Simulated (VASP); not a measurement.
# KRb2RhF6 (Fm-3m) in VASP: a series of runs

The runs below take KRb2RhF6 through single point, relaxation of the atoms, with r2SCAN.

Program: VASP 6.6.1. These are calculated values, not measurements. Logs are shortened: lines on timing, memory, paths and dates and some standing lists are left out, and cuts for length are marked.

### Step 1. The cell of the first run

The structure is cubic, space group Fm-3m (No. 225). The conventional cell has a = 8.845 Å, b = 8.845 Å, c = 8.845 Å, α = 90.00°, β = 90.00°, γ = 90.00°. Within 3.2 Å of K (site symmetry m-3m) lie 6 F at 2.45 Å. Within 4.1 Å of Rb (site symmetry -43m) lie 12 F at 3.14 Å and 4 K at 3.83 Å and 4 Rh at 3.83 Å. Rh (site symmetry m-3m) has 6 F at 1.98 Å within 2.6 Å. Within 2.6 Å of F (site symmetry 4mm) lie 1 Rh at 1.98 Å and 1 K at 2.45 Å.

### Step 2. Single point, r2SCAN

The input, POSCAR:

```
KRb2RhF6
1.0
    0.0000000000      4.4223116000      4.4223116000
    4.4223116000      0.0000000000      4.4223116000
    4.4223116000      4.4223116000      0.0000000000
K Rb Rh F
1 2 1 6
Direct
    0.5000000000      0.5000000000      0.5000000000
    0.2500000000      0.2500000000      0.2500000000
    0.7500000000      0.7500000000      0.7500000000
    0.0000000000      0.0000000000      0.0000000000
    0.7766771385      0.2233228615      0.2233228615
    0.2233228615      0.7766771385      0.2233228615
    0.2233228615      0.7766771385      0.7766771385
    0.7766771385      0.2233228615      0.7766771385
    0.2233228615      0.2233228615      0.7766771385
    0.7766771385      0.7766771385      0.2233228615
```

The input, INCAR.step1:

```
ALGO     = Normal         # electronic algorithm
EDIFF    = 1E-5           # SCF threshold, eV
ENCUT    = 660            # plane-wave cutoff, eV
GGA      = PE             # functional
GGA_COMPAT= False        
ISMEAR   = -1             # smearing method
LASPH    = True           # aspherical terms in the spheres
LCHARG   = False          # write CHGCAR
LREAL    = False          # projectors in reciprocal space
LWAVE    = True           # write WAVECAR
NBANDS   = 53             # bands
NELM     = 120            # most SCF steps
PREC     = Accurate       # precision mode
SIGMA    = 0.02           # smearing width, eV
```

The input, INCAR.step2:

```
ALGO     = Normal         # electronic algorithm
EDIFF    = 1E-6           # SCF threshold, eV
ENCUT    = 660            # plane-wave cutoff, eV
GGA_COMPAT= False        
ISIF     = 2              # what is computed and relaxed
ISMEAR   = -1             # smearing method
ISTART   = 1            
LASPH    = True           # aspherical terms in the spheres
LCHARG   = False          # write CHGCAR
LMIXTAU  = True         
LREAL    = False          # projectors in reciprocal space
LWAVE    = False          # write WAVECAR
METAGGA  = R2SCAN         # meta-GGA
NBANDS   = 53             # bands
NELM     = 120            # most SCF steps
PREC     = Accurate       # precision mode
SIGMA    = 0.02           # smearing width, eV
```

The input, KPOINTS:

```
k-points
0
Gamma
  6 6 6
```

Potentials or basis: VASP PAW PBE potentials, release 64 (K_sv, Rb_sv, Rh_pv, F).

Launch:

```console
> cat potpaw_PBE.64/K_sv/POTCAR potpaw_PBE.64/Rb_sv/POTCAR potpaw_PBE.64/Rh_pv/POTCAR potpaw_PBE.64/F/POTCAR > POTCAR
> cp INCAR.step1 INCAR
> mpirun -np 1 vasp_std > vasp.out
> cp INCAR.step2 INCAR
> mpirun -np 1 vasp_std > vasp.out
```

OUTCAR:

```text
EDIFF = 1E-6
   ENCUT = 660
   ISIF = 2
   ISMEAR = -1
   ISTART = 1
   LASPH = True
   LREAL = False
   METAGGA = R2SCAN
   NELM = 120
   PREC = Accurate

 ion  position               nearest neighbor table
   1  0.500  0.500  0.500-   5 2.45   6 2.45   7 2.45   8 2.45   9 2.45  10 2.45   2 3.83   2 3.83
                             2 3.83   3 3.83   3 3.83   3 3.83   3 3.83   2 3.83
   2  0.250  0.250  0.250-   5 3.14   8 3.14  10 3.14   6 3.14   7 3.14  10 3.14   7 3.14   8 3.14
                             9 3.14   5 3.14   6 3.14   9 3.14   4 3.83   4 3.83   4 3.83   1 3.83
   3  0.750  0.750  0.750-   7 3.14   8 3.14  10 3.14   5 3.14   6 3.14  10 3.14   5 3.14   8 3.14
                             9 3.14   6 3.14   7 3.14   9 3.14   1 3.83   1 3.83   4 3.83   1 3.83
   4  0.000  0.000  0.000-   5 1.98   6 1.98   7 1.98   8 1.98   9 1.98  10 1.98   3 3.83   3 3.83
                             3 3.83   2 3.83   2 3.83   2 3.83   3 3.83   2 3.83
   5  0.777  0.223  0.223-   4 1.98   1 2.45   3 3.14   2 3.14   3 3.14   2 3.14
   6  0.223  0.777  0.223-   4 1.98   1 2.45   3 3.14   2 3.14   3 3.14   2 3.14
   7  0.223  0.777  0.777-   4 1.98   1 2.45   3 3.14   3 3.14   2 3.14   2 3.14
   8  0.777  0.223  0.777-   4 1.98   1 2.45   3 3.14   3 3.14   2 3.14   2 3.14
   9  0.223  0.223  0.777-   4 1.98   1 2.45   3 3.14   2 3.14   3 3.14   2 3.14
  10  0.777  0.777  0.223-   4 1.98   1 2.45   3 3.14   3 3.14   2 3.14   2 3.14

  LATTYP: Found a face centered cubic cell.
 ALAT       =     8.8446232000

  Lattice vectors:

 A1 = (   0.0000000000,   4.4223116000,   4.4223116000)
 A2 = (   4.4223116000,   0.0000000000,   4.4223116000)
 A3 = (   4.4223116000,   4.4223116000,   0.0000000000)

Analysis of symmetry for initial positions (statically):
=====================================================================
 Subroutine PRICEL returns:
 Original cell was already a primitive cell.

 Routine SETGRP: Setting up the symmetry group for a
 face centered cubic supercell.

 Subroutine GETGRP returns: Found 48 space group operations
 (whereof 48 operations were pure point group operations)
 out of a pool of 48 trial point group operations.

The static configuration has the point symmetry O_h .

Analysis of symmetry for dynamics (positions and initial velocities):
=====================================================================
 Subroutine PRICEL returns:
 Original cell was already a primitive cell.

 Routine SETGRP: Setting up the symmetry group for a
 face centered cubic supercell.

 Subroutine GETGRP returns: Found 48 space group operations
 (whereof 48 operations were pure point group operations)
 out of a pool of 48 trial point group operations.

The dynamic configuration has the point symmetry O_h .

 Subroutine INISYM returns: Found 48 space group operations
 (whereof 48 operations are pure point group operations),
 and found     1 'primitive' translations

----------------------------------------------------------------------------------------

                                     Primitive cell

  volume of cell :     172.9729

  direct lattice vectors                    reciprocal lattice vectors
     0.000000000  4.422311600  4.422311600    -0.113063042  0.113063042  0.113063042
     4.422311600  0.000000000  4.422311600     0.113063042 -0.113063042  0.113063042
     4.422311600  4.422311600  0.000000000     0.113063042  0.113063042 -0.113063042

  length of vectors
     6.254093042  6.254093042  6.254093042     0.195830932  0.195830932  0.195830932

  position of ions in fractional coordinates (direct lattice)
     0.500000000  0.500000000  0.500000000
     0.250000000  0.250000000  0.250000000
     0.750000000  0.750000000  0.750000000
     0.000000000  0.000000000  0.000000000
     0.776677138  0.223322862  0.223322862
     0.223322862  0.776677138  0.223322862
     0.223322862  0.776677138  0.776677138
     0.776677138  0.223322862  0.776677138
     0.223322862  0.223322862  0.776677138
     0.776677138  0.776677138  0.223322862

  ion indices of the primitive-cell ions
   primitive index   ion index
                 1           1
                 2           2
                 3           3
                 4           4
                 5           5
                 6           6
                 7           7
                 8           8
                 9           9
                10          10

----------------------------------------------------------------------------------------

 KPOINTS: k-points

Automatic generation of k-mesh.
 Grid dimensions read from file:
 generate k-points for:    6    6    6

 Generating k-lattice:

  Cartesian coordinates                     Fractional coordinates (reciprocal lattice)
    -0.018843840  0.018843840  0.018843840     0.166666667  0.000000000  0.000000000
     0.018843840 -0.018843840  0.018843840     0.000000000  0.166666667  0.000000000
     0.018843840  0.018843840 -0.018843840     0.000000000  0.000000000  0.166666667

  Length of vectors
     0.032638489  0.032638489  0.032638489

  Shift w.r.t. Gamma in fractional coordinates (k-lattice)
     0.000000000  0.000000000  0.000000000

 Subroutine IBZKPT returns following result:
 ===========================================

 Found     16 irreducible k-points:

 Following reciprocal coordinates:
            Coordinates               Weight
  0.000000  0.000000  0.000000      1.000000
  0.166667  0.000000  0.000000      8.000000
  0.333333  0.000000  0.000000      8.000000
  0.500000  0.000000  0.000000      4.000000
  0.166667  0.166667  0.000000      6.000000
  0.333333  0.166667  0.000000     24.000000
[... 8 lines left out ...]
 -0.333333  0.333333  0.166667     24.000000
 -0.333333  0.500000  0.166667     12.000000
   k-points           NKPTS =     16   k-points in BZ     NKDIM =     16   number of bands    NBANDS=     53
   number of dos      NEDOS =    301   number of ions     NIONS =     10
   total plane-waves  NPLWV = 157464
   dimension x,y,z NGX =    54 NGY =   54 NGZ =   54
   dimension x,y,z NGXF=   108 NGYF=  108 NGZF=  108
   ions per type =               1   2   1   6
   NGX,Y,Z   is equivalent  to a cutoff of  14.35, 14.35, 14.35 a.u.
   NGXF,Y,Z  is equivalent  to a cutoff of  28.71, 28.71, 28.71 a.u.
 SYSTEM =  unknown system
   PREC   = accura    normal or accurate (medium, high low for compatibility)
   ISTART =      1    job   : 0-new  1-cont  2-samecut
   ICHARG =      0    charge: 1-file 2-atom 10-const
   ISPIN  =      1    spin polarized calculation?
   LNONCOLLINEAR =      F non collinear calculations
   LSORBIT =      F    spin-orbit coupling
   LASPH  =      T    aspherical Exc in radial PAW
   ENCUT  =  660.0 eV  48.51 Ry    6.96 a.u.  13.10 13.10 13.10*2*pi/ulx,y,z
   NELM   =    120;   NELMIN=  2; NELMDL=  0     # of ELM steps
   EDIFF  = 0.1E-05   stopping-criterion for ELM
   LREAL  =      F    real-space projection
   EDIFFG = 0.1E-04   stopping-criterion for IOM
   NSW    =      0    number of steps for IOM
   IBRION =     -1    ionic relax: 0-MD 1-quasi-New 2-CG
   NFREE  =      0    steps in history (QN), initial steepest desc. (CG)
   ISIF   =      2    stress and relaxation
   ISYM   =      2    0-nonsym 1-usesym 2-fastsym
   POTIM  = 0.5000    time-step for ionic-motion
   TEBEG  =    0.0;   TEEND  =   0.0 temperature during run
   PSTRESS=    0.0 pullay stress
   NELECT =      84.0000    total number of electrons
   NUPDOWN=      -1.0000    fix difference up-down
   EMIN   =  10.00;   EMAX   =-10.00  energy-range for DOS
   EFERMI =   0.00;   METHOD = LEGACY
   ISMEAR =    -1;   SIGMA  =   0.02  broadening in eV -4-tet -1-fermi 0-gaus
   EFERMI_NEDOS =   21; number of points for ismear=-14 and -15
   IALGO  =     38    algorithm
   IMIX   =      4    mixing-type and parameters
     AMIX     =   0.40;   BMIX     =  1.00
     AMIX_MAG =   1.60;   BMIX_MAG =  1.00
  volume/ion in A,a.u.               =      17.30       116.73
  Fermi-wavevector in a.u.,A,eV,Ry     =   1.286793  2.431686 22.529009  1.655835
  Thomas-Fermi vector in A             =   2.418846
   LORBIT       =      0    0 simple, 1 ext, 2 COOP (PROOUT), +10 PAW based schemes
   METAGGA = R2SCAN    functional components
   LHFCALC =     F    Hartree Fock is set to
   AEXX    =    0.0000 exact exchange contribution
   IVDW    =     0    specifies the selected vdW correction
   LEPSILON=     F    determine dielectric tensor
   LRPA    =     F    only Hartree local field effects (RPA)
 non-spin polarized calculation
  energy-cutoff  :      660.00
  volume of cell :      172.97
 maximum number of plane-waves:      6710
 NGX is ok and might be reduce to    54
   NGX = 27   NGY = 27   NGZ = 27

 number of electron      84.0000021 magnetization

 Free energy of the ion-electron system (eV)
  ---------------------------------------------------
  ext. energy  EPLUGINS =         0.00000000
  ---------------------------------------------------
  free energy    TOTEN  =      -102.81663512 eV

  energy without entropy =     -102.81663512  energy(sigma->0) =     -102.81663512

 E-fermi :   0.7484     XC(G=0):  -9.5018

 val. band max:        0.2739068960   @ k =   0.5000   0.5000   0.0000
 cond. band min:       3.0986344630   @ k =   0.5000   0.5000   0.0000
 fundamental gap:      2.8247275670
 Fermi energy:         0.7484335974

 k-point     1 :       0.0000    0.0000    0.0000
  band No.  band energies     occupation
      1     -47.2477      2.00000
      2     -47.2476      2.00000
      3     -47.2476      2.00000
      4     -28.8149      2.00000
      5     -26.0992      2.00000
      6     -26.0535      2.00000
[... 45 lines left out ...]
     52       9.0227      0.00000
     53       9.0227      0.00000

 k-point     2 :       0.1667    0.0000    0.0000
  band No.  band energies     occupation
      1     -47.2477      2.00000
      2     -47.2477      2.00000
      3     -47.2476      2.00000
      4     -28.8145      2.00000
      5     -26.0950      2.00000
      6     -26.0554      2.00000
[... 45 lines left out ...]
     52       9.0080      0.00000
     53       9.0080      0.00000

 k-point     3 :       0.3333    0.0000    0.0000
  band No.  band energies     occupation
      1     -47.2477      2.00000
      2     -47.2477      2.00000
      3     -47.2476      2.00000
      4     -28.8135      2.00000
      5     -26.0843      2.00000
      6     -26.0613      2.00000
[... 45 lines left out ...]
     52       8.9194      0.00000
     53       8.9194      0.00000
[... 617 lines left out ...]
 k-point    15 :      -0.3333    0.3333    0.1667
  band No.  band energies     occupation
      1     -47.2477      2.00000
      2     -47.2477      2.00000
      3     -47.2476      2.00000
      4     -28.8130      2.00000
      5     -26.0705      2.00000
      6     -26.0701      2.00000
[... 45 lines left out ...]
     52       9.2940      0.00000
     53       9.4153      0.00000

 k-point    16 :      -0.3333    0.5000    0.1667
  band No.  band energies     occupation
      1     -47.2477      2.00000
      2     -47.2477      2.00000
      3     -47.2476      2.00000
      4     -28.8130      2.00000
      5     -26.0737      2.00000
      6     -26.0660      2.00000
[... 45 lines left out ...]
     52       9.2606      0.00000
     53       9.7385      0.00000

------------------------ aborting loop because EDIFF is reached ----------------------------------------

  FORCE on cell =-STRESS in cart. coord.  units (eV):
  Direction    XX          YY          ZZ          XY          YZ          ZX
  --------------------------------------------------------------------------------------
  -------------------------------------------------------------------------------------
  Total        1.0275438      1.0275438      1.0275438     -0.0000000     -0.0000000      0.0000000
  in kB        9.5177201      9.5177201      9.5177201     -0.0000000     -0.0000000      0.0000000
  external PRESSURE =       9.5177201 kB  Pullay stress =       0.0000000 kB

 VOLUME and BASIS-vectors are now :
 -----------------------------------------------------------------------------
  energy-cutoff  :      660.00
  volume of cell :      172.97
      direct lattice vectors                 reciprocal lattice vectors
     0.000000000  4.422311600  4.422311600    -0.113063042  0.113063042  0.113063042
     4.422311600  0.000000000  4.422311600     0.113063042 -0.113063042  0.113063042
     4.422311600  4.422311600  0.000000000     0.113063042  0.113063042 -0.113063042

 POSITION                                       TOTAL-FORCE (eV/Angst)
 -----------------------------------------------------------------------------------
      4.42231      4.42231      4.42231         0.000000     -0.000000     -0.000000
      2.21116      2.21116      2.21116        -0.000000      0.000000      0.000000
      6.63347      6.63347      6.63347        -0.000000      0.000000     -0.000000
      0.00000      0.00000      0.00000         0.000000     -0.000000      0.000000
      1.97521      4.42231      4.42231         0.067772     -0.000000      0.000000
      4.42231      1.97521      4.42231         0.000000      0.067772      0.000000
      6.86942      4.42231      4.42231        -0.067772     -0.000000      0.000000
      4.42231      6.86942      4.42231         0.000000     -0.067772      0.000000
      4.42231      4.42231      1.97521         0.000000     -0.000000      0.067772
      4.42231      4.42231      6.86942         0.000000     -0.000000     -0.067772
 -----------------------------------------------------------------------------------
    total drift:                                0.000000      0.000000      0.000000

  FREE ENERGIE OF THE ION-ELECTRON SYSTEM (eV)
  ---------------------------------------------------
  free  energy   TOTEN  =      -102.8166351162 eV

  energy  without entropy=     -102.8166351162  energy(sigma->0) =     -102.81663512
```

It took 12 min on 1 thread of AMD EPYC 9R45 (Zen 5), shared host; peak memory 0.51 GiB.

What came out:

- Free energy: -102.8166 eV
- Pressure: 1.0 GPa
- Largest force: 0.068 eV/Å
- Band gap on the k mesh: 2.82 eV

Forces on the atoms (eV/Å):
```
K    0.000  0.000  0.000
Rb   0.000  0.000  0.000
Rb   0.000  0.000  0.000
Rh   0.000  0.000  0.000
F    0.068  0.000  0.000
F    0.000  0.068  0.000
F   -0.068  0.000  0.000
F    0.000 -0.068  0.000
F    0.000  0.000  0.068
F    0.000  0.000 -0.068
```

Caveat: the PAW data sets were made with another functional, which shifts forces and pressure a little. A k mesh can miss the band edges.

### Step 3. Single point, r2SCAN

This run uses another cell than the first one, of 17.65 Å³/atom.

The input, POSCAR:

```
KRb2RhF6
1.0
    0.0000000000      4.4521929947      4.4521929947
    4.4521929947      0.0000000000      4.4521929947
    4.4521929947      4.4521929947      0.0000000000
K Rb Rh F
1 2 1 6
Direct
    0.5000000000      0.5000000000      0.5000000000
    0.2500000000      0.2500000000      0.2500000000
    0.7500000000      0.7500000000      0.7500000000
    0.0000000000      0.0000000000      0.0000000000
    0.7776053378      0.2223946622      0.2223946622
    0.2223946622      0.7776053378      0.2223946622
    0.2223946622      0.7776053378      0.7776053378
    0.7776053378      0.2223946622      0.7776053378
    0.2223946622      0.2223946622      0.7776053378
    0.7776053378      0.7776053378      0.2223946622
```

The input, INCAR.step1:

```
ALGO     = Normal         # electronic algorithm
EDIFF    = 1E-5           # SCF threshold, eV
ENCUT    = 660            # plane-wave cutoff, eV
GGA      = PE             # functional
GGA_COMPAT= F            
ISMEAR   = -1             # smearing method
LASPH    = T              # aspherical terms in the spheres
LCHARG   = F              # write CHGCAR
LREAL    = F              # projectors in reciprocal space
LWAVE    = T              # write WAVECAR
NBANDS   = 53             # bands
NELM     = 120            # most SCF steps
PREC     = Accurate       # precision mode
SIGMA    = 0.02           # smearing width, eV
```

The input, INCAR.step2:

```
ALGO     = Normal         # electronic algorithm
EDIFF    = 1E-6           # SCF threshold, eV
ENCUT    = 660            # plane-wave cutoff, eV
GGA_COMPAT= F            
ISIF     = 2              # what is computed and relaxed
ISMEAR   = -1             # smearing method
ISTART   = 1            
LASPH    = T              # aspherical terms in the spheres
LCHARG   = F              # write CHGCAR
LMIXTAU  = T            
LREAL    = F              # projectors in reciprocal space
LWAVE    = F              # write WAVECAR
METAGGA  = R2SCAN         # meta-GGA
NBANDS   = 53             # bands
NELM     = 120            # most SCF steps
PREC     = Accurate       # precision mode
SIGMA    = 0.02           # smearing width, eV
```

KPOINTS is that of step 2.

Potentials or basis: VASP PAW PBE potentials, release 64 (K_sv, Rb_sv, Rh_pv, F).

Launch:

```console
> cat potpaw_PBE.64/K_sv/POTCAR potpaw_PBE.64/Rb_sv/POTCAR potpaw_PBE.64/Rh_pv/POTCAR potpaw_PBE.64/F/POTCAR > POTCAR
> cp INCAR.step1 INCAR
> mpirun -np 1 vasp_std > vasp.out
> cp INCAR.step2 INCAR
> mpirun -np 1 vasp_std > vasp.out
```

It took 11 min on 1 thread of AMD EPYC 9R45 (Zen 5), shared host; peak memory 0.52 GiB.

The run converged. Its results:

| Quantity | Value |
| --- | --- |
| Free energy | -102.8315 eV |
| Pressure | 0.0 GPa |
| Largest force | 0.067 eV/Å |
| Band gap on the k mesh | 2.79 eV |

Forces in eV/Å, atoms in the order of the input:
```
K    0.000  0.000  0.000
Rb   0.000  0.000  0.000
Rb   0.000  0.000  0.000
Rh   0.000  0.000  0.000
F    0.067  0.000  0.000
F    0.000  0.067  0.000
F   -0.067  0.000  0.000
F    0.000 -0.067  0.000
F    0.000  0.000  0.067
F    0.000  0.000 -0.067
```

Levels at points of the mesh, in eV from the valence-band top:
| k point | band 39 | band 40 | band 41 | band 42 | band 43 | band 44 | band 45 | band 46 |
| --- | --- | --- | --- | --- | --- | --- | --- | --- |
| (0.00, 0.00, 0.00) | -3.08 | -0.12 | -0.12 | -0.12 | 2.92 | 2.92 | 4.55 | 7.03 |
| (0.50, 0.00, 0.00) | -3.17 | -0.08 | -0.05 | -0.05 | 3.05 | 3.05 | 6.61 | 6.63 |
| (0.50, 0.50, 0.00) | -3.09 | -0.16 | 0.00 | 0.00 | 2.79 | 2.94 | 6.59 | 7.46 |

Caveat: the PAW data sets were made with another functional, which shifts forces and pressure a little.

(Continued in part 2 of 2.)
